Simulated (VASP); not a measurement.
# SrAg5 (P6/mmm) in VASP: further runs, part 2 of 2

VASP 6.6.1.

## Step 3: Relaxation of cell and atoms, PBEsol

This run uses another cell than the first one, of 21.47 Å³/atom.

Input file INCAR:

```
SYSTEM = SrAg5
PREC = Accurate
ENCUT = 600
EDIFF = 1E-6
ISMEAR = 1
SIGMA = 0.1
LREAL = .FALSE.
LASPH = .TRUE.
NELM = 80
ALGO = Normal
ISIF = 3
LWAVE = .FALSE.
LCHARG = .FALSE.
GGA = PS
IBRION = 2
NSW = 80
EDIFFG = -0.03
```

Input file KPOINTS:

```
Automatic mesh
0
G
  5 5 5
  0 0 0
```

Input file POSCAR:

```
SrAg5
1.0
    5.6750000000      0.0000000000      0.0000000000
   -2.8375000000      4.9146940000      0.0000000000
    0.0000000000      0.0000000000      4.6190000000
Sr Ag
1 5
Direct
    0.0000000000      0.0000000000      0.0000000000
    0.3333333333      0.6666666667      0.0000000000
    0.6666666667      0.3333333333      0.0000000000
    0.5000000000      0.0000000000      0.5000000000
    0.5000000000      0.5000000000      0.5000000000
    0.0000000000      0.5000000000      0.5000000000
```

Potentials or basis: VASP PAW PBE potentials, release 64 (Sr_sv, Ag).

Launch:

```bash
> cat potpaw_PBE.64/Sr_sv/POTCAR potpaw_PBE.64/Ag/POTCAR > POTCAR
> mpirun -np 1 vasp_std > vasp.out
```

OUTCAR:

```text
SYSTEM = SrAg5
   PREC = Accurate
   ENCUT = 600
   EDIFF = 1E-6
   ISMEAR = 1
   LREAL = .FALSE.
   LASPH = .TRUE.
   NELM = 80
   ISIF = 3
   GGA = PS
   IBRION = 2
   NSW = 80
   EDIFFG = -0.03

 ion  position               nearest neighbor table
   1  0.000  0.000  0.000-   2 3.28   3 3.28   3 3.28   2 3.28   3 3.28   2 3.28   5 3.66   6 3.66
                             5 3.66   6 3.66   6 3.66   6 3.66   5 3.66   5 3.66   4 3.66   4 3.66
   2  0.333  0.667  0.000-   4 2.83   4 2.83   6 2.83   6 2.83   5 2.83   5 2.83   3 3.28   1 3.28
                             3 3.28   1 3.28   1 3.28   3 3.28
   3  0.667  0.333  0.000-   4 2.83   4 2.83   6 2.83   6 2.83   5 2.83   5 2.83   2 3.28   1 3.28
                             2 3.28   1 3.28   1 3.28   2 3.28
   4  0.500  0.000  0.500-   2 2.83   3 2.83   2 2.83   3 2.83   5 2.84   6 2.84   5 2.84   6 2.84
                             1 3.66   1 3.66   1 3.66   1 3.66
   5  0.500  0.500  0.500-   2 2.83   3 2.83   2 2.83   3 2.83   4 2.84   4 2.84   6 2.84   6 2.84
                             1 3.66   1 3.66   1 3.66   1 3.66
   6  0.000  0.500  0.500-   2 2.83   3 2.83   2 2.83   3 2.83   4 2.84   4 2.84   5 2.84   5 2.84
                             1 3.66   1 3.66   1 3.66   1 3.66

  LATTYP: Found a hexagonal cell.
 ALAT       =     5.6750000000
 C/A-ratio  =     0.8139207048

  Lattice vectors:

 A1 = (   5.6750000000,   0.0000000000,   0.0000000000)
 A2 = (  -2.8375000000,   4.9146940000,   0.0000000000)
 A3 = (   0.0000000000,   0.0000000000,   4.6190000000)

Analysis of symmetry for initial positions (statically):
=====================================================================
 Subroutine PRICEL returns:
 Original cell was already a primitive cell.

 Routine SETGRP: Setting up the symmetry group for a
 hexagonal supercell.

 Subroutine GETGRP returns: Found 24 space group operations
 (whereof 24 operations were pure point group operations)
 out of a pool of 24 trial point group operations.

The static configuration has the point symmetry D_6h.

Analysis of symmetry for dynamics (positions and initial velocities):
=====================================================================
 Subroutine PRICEL returns:
 Original cell was already a primitive cell.

 Routine SETGRP: Setting up the symmetry group for a
 hexagonal supercell.

 Subroutine GETGRP returns: Found 24 space group operations
 (whereof 24 operations were pure point group operations)
 out of a pool of 24 trial point group operations.

The dynamic configuration has the point symmetry D_6h.

 Subroutine INISYM returns: Found 24 space group operations
 (whereof 24 operations are pure point group operations),
 and found     1 'primitive' translations

----------------------------------------------------------------------------------------

                                     Primitive cell

  volume of cell :     128.8280

  direct lattice vectors                    reciprocal lattice vectors
     5.675000000  0.000000000  0.000000000     0.176211454  0.101735734  0.000000000
    -2.837500000  4.914694000  0.000000000     0.000000000  0.203471467  0.000000000
     0.000000000  0.000000000  4.619000000     0.000000000  0.000000000  0.216497077

  length of vectors
     5.675000000  5.674999856  4.619000000     0.203471462  0.203471467  0.216497077

  position of ions in fractional coordinates (direct lattice)
     0.000000000  0.000000000  0.000000000
     0.333333333  0.666666667  0.000000000
     0.666666667  0.333333333  0.000000000
     0.500000000  0.000000000  0.500000000
     0.500000000  0.500000000  0.500000000
     0.000000000  0.500000000  0.500000000

[... 37 lines left out ...]
  0.000000  0.000000  0.000000      1.000000
  0.200000 -0.000000  0.000000      6.000000
  0.400000 -0.000000  0.000000      6.000000
  0.200000  0.200000  0.000000      6.000000
  0.400000  0.200000  0.000000      6.000000
  0.000000  0.000000  0.200000      2.000000
  0.200000 -0.000000  0.200000     12.000000
  0.400000 -0.000000  0.200000     12.000000
  0.200000  0.200000  0.200000     12.000000
  0.400000  0.200000  0.200000     12.000000
  0.000000  0.000000  0.400000      2.000000
  0.200000 -0.000000  0.400000     12.000000
  0.400000 -0.000000  0.400000     12.000000
  0.200000  0.200000  0.400000     12.000000
  0.400000  0.200000  0.400000     12.000000
   k-points           NKPTS =     15   k-points in BZ     NKDIM =     15   number of bands    NBANDS=     39
   number of dos      NEDOS =    301   number of ions     NIONS =      6
   total plane-waves  NPLWV =  92160
   dimension x,y,z NGX =    48 NGY =   48 NGZ =   40
   dimension x,y,z NGXF=    96 NGYF=   96 NGZF=   80
   ions per type =               1   5
   NGX,Y,Z   is equivalent  to a cutoff of  14.06, 14.06, 14.40 a.u.
   NGXF,Y,Z  is equivalent  to a cutoff of  28.12, 28.12, 28.79 a.u.
 SYSTEM =  SrAg5
   PREC   = accura    normal or accurate (medium, high low for compatibility)
   ISTART =      0    job   : 0-new  1-cont  2-samecut
   ICHARG =      2    charge: 1-file 2-atom 10-const
   ISPIN  =      1    spin polarized calculation?
   LNONCOLLINEAR =      F non collinear calculations
   LSORBIT =      F    spin-orbit coupling
   LASPH  =      T    aspherical Exc in radial PAW
   ENCUT  =  600.0 eV  44.10 Ry    6.64 a.u.  11.33 11.33  9.23*2*pi/ulx,y,z
   NELM   =     80;   NELMIN=  2; NELMDL= -5     # of ELM steps
   EDIFF  = 0.1E-05   stopping-criterion for ELM
   LREAL  =      F    real-space projection
   EDIFFG = -.3E-01   stopping-criterion for IOM
   NSW    =     80    number of steps for IOM
   IBRION =      2    ionic relax: 0-MD 1-quasi-New 2-CG
   NFREE  =      1    steps in history (QN), initial steepest desc. (CG)
   ISIF   =      3    stress and relaxation
   ISYM   =      2    0-nonsym 1-usesym 2-fastsym
   POTIM  = 0.5000    time-step for ionic-motion
   TEBEG  =    0.0;   TEEND  =   0.0 temperature during run
   PSTRESS=    0.0 pullay stress
   NELECT =      65.0000    total number of electrons
   NUPDOWN=      -1.0000    fix difference up-down
   EMIN   =  10.00;   EMAX   =-10.00  energy-range for DOS
   EFERMI =   0.00;   METHOD = LEGACY
   ISMEAR =     1;   SIGMA  =   0.10  broadening in eV -4-tet -1-fermi 0-gaus
   EFERMI_NEDOS =   21; number of points for ismear=-14 and -15
   IALGO  =     38    algorithm
   IMIX   =      4    mixing-type and parameters
     AMIX     =   0.40;   BMIX     =  1.00
     AMIX_MAG =   1.60;   BMIX_MAG =  1.00
  volume/ion in A,a.u.               =      21.47       144.90
  Fermi-wavevector in a.u.,A,eV,Ry     =   1.303294  2.462869 23.110532  1.698576
  Thomas-Fermi vector in A             =   2.434306
   LORBIT       =      0    0 simple, 1 ext, 2 COOP (PROOUT), +10 PAW based schemes
   GGA     = PS    functional components
   LHFCALC =     F    Hartree Fock is set to
   AEXX    =    0.0000 exact exchange contribution
   IVDW    =     0    specifies the selected vdW correction
   LEPSILON=     F    determine dielectric tensor
   LRPA    =     F    only Hartree local field effects (RPA)
 conjugate gradient relaxation of ions
 non-spin polarized calculation
 Methfessel and Paxton  Order N= 1 SIGMA  =   0.10
  energy-cutoff  :      600.00
  volume of cell :      128.83
 maximum number of plane-waves:      4327
 NGX is ok and might be reduce to    48
   NGX = 23   NGY = 23   NGZ = 19

--------------------------------------- Ionic step        1  -------------------------------------------

 number of electron      65.0000004 magnetization

 Free energy of the ion-electron system (eV)
  ---------------------------------------------------
  ext. energy  EPLUGINS =         0.00000000
  ---------------------------------------------------
  free energy    TOTEN  =       -19.34767227 eV

  energy without entropy =      -19.34678844  energy(sigma->0) =      -19.34737766

------------------------ aborting loop because EDIFF is reached ----------------------------------------

  FORCE on cell =-STRESS in cart. coord.  units (eV):
  Direction    XX          YY          ZZ          XY          YZ          ZX
  --------------------------------------------------------------------------------------
  -------------------------------------------------------------------------------------
  Total       -2.1455567     -2.1455565     -0.6760304      0.0000000     -0.0000000     -0.0000000
  in kB      -26.6833446    -26.6833428     -8.4074921      0.0000000     -0.0000000     -0.0000000
  external PRESSURE =     -20.5913931 kB  Pullay stress =       0.0000000 kB
[... 187 lines left out ...]
--------------------------------------- Ionic step        6  -------------------------------------------

 number of electron      65.0000010 magnetization

 Free energy of the ion-electron system (eV)
  ---------------------------------------------------
  ext. energy  EPLUGINS =         0.00000000
  ---------------------------------------------------
  free energy    TOTEN  =       -19.39817340 eV

  energy without entropy =      -19.40170279  energy(sigma->0) =      -19.39934987

 E-fermi :   6.4667     XC(G=0): -11.1534

 val. band max:        6.4123820194   @ k =   0.0000   0.0000   0.2000
 cond. band min:       6.5621824757   @ k =   0.4000  -0.0000   0.0000
 fundamental gap:      0.1498004562
 Fermi energy:         6.4667201893

 k-point     1 :       0.0000    0.0000    0.0000
  band No.  band energies     occupation
      1     -29.0977      2.00000
      2     -11.1762      2.00000
      3     -11.1762      2.00000
      4     -11.1363      2.00000
      5      -1.0407      2.00000
      6       0.0884      2.00000
[... 652 lines left out ...]
  FREE ENERGIE OF THE ION-ELECTRON SYSTEM (eV)
  ---------------------------------------------------
  free  energy   TOTEN  =       -19.3981734037 eV

  energy  without entropy=      -19.4017027882  energy(sigma->0) =      -19.39934987

 reached required accuracy - stopping structural energy minimisation
```

Wall time 3.4 min (1 thread of Intel Xeon 6975P-C (Granite Rapids), shared host); peak memory 0.33 GiB.

What came out:

```yaml
Free_energy: -19.3982 eV
Relaxed_volume: 20.85 Å³/atom
Relaxed_cell: a = 5.555 Å, b = 5.555 Å, c = 4.681 Å, α = 90.00°, β = 90.00°, γ = 120.00°
Space_group_after_relaxing_to_0.1_Å: P6/mmm (No. 191)
Energy_gained_by_relaxing: 8.4 meV/atom
Ionic_steps: 6
Pressure_after_relaxing: -0.2 GPa
Band_gap_on_the_k_mesh: zero (an odd number of electrons rules out a gap without spin polarisation)
```

Step by step:
| step | energy change (eV) | largest force (eV/Å) | pressure (GPa) | volume (Å³) |
| --- | --- | --- | --- | --- |
| 1 | 0.0000 | 0.0000 | -2.06 | 128.83 |
| 2 | -0.0341 | 0.0000 | 0.82 | 123.75 |
| 3 | -0.0349 | 0.0000 | 0.41 | 124.39 |
| 4 | -0.0474 | 0.0000 | 0.33 | 124.29 |
| 5 | -0.0502 | 0.0000 | 0.33 | 124.22 |
| 6 | -0.0505 | 0.0000 | -0.21 | 125.07 |

Final structure:
```
Sr Ag
1.0
     5.55463    0.00000    0.00000
    -2.77732    4.81045    0.00000
     0.00000    0.00000    4.68085
Sr Ag
1 5
Direct
  0.00000 0.00000 0.00000
  0.33333 0.66667 0.00000
  0.66667 0.33333 0.00000
  0.50000 0.00000 0.50000
  0.50000 0.50000 0.50000
  0.00000 0.50000 0.50000
```

Levels at points of the mesh, in eV from the Fermi level:
```
           k point  band 28  band 29  band 30  band 31  band 32  band 33  band 34  band 35  band 36  band 37
(0.00, 0.00, 0.00)    -3.02    -3.02    -2.81    -0.17     0.36     0.59     0.59     1.65     1.65     1.68
```

Caveat: the PAW data sets were made with another functional, which shifts forces and pressure a little.
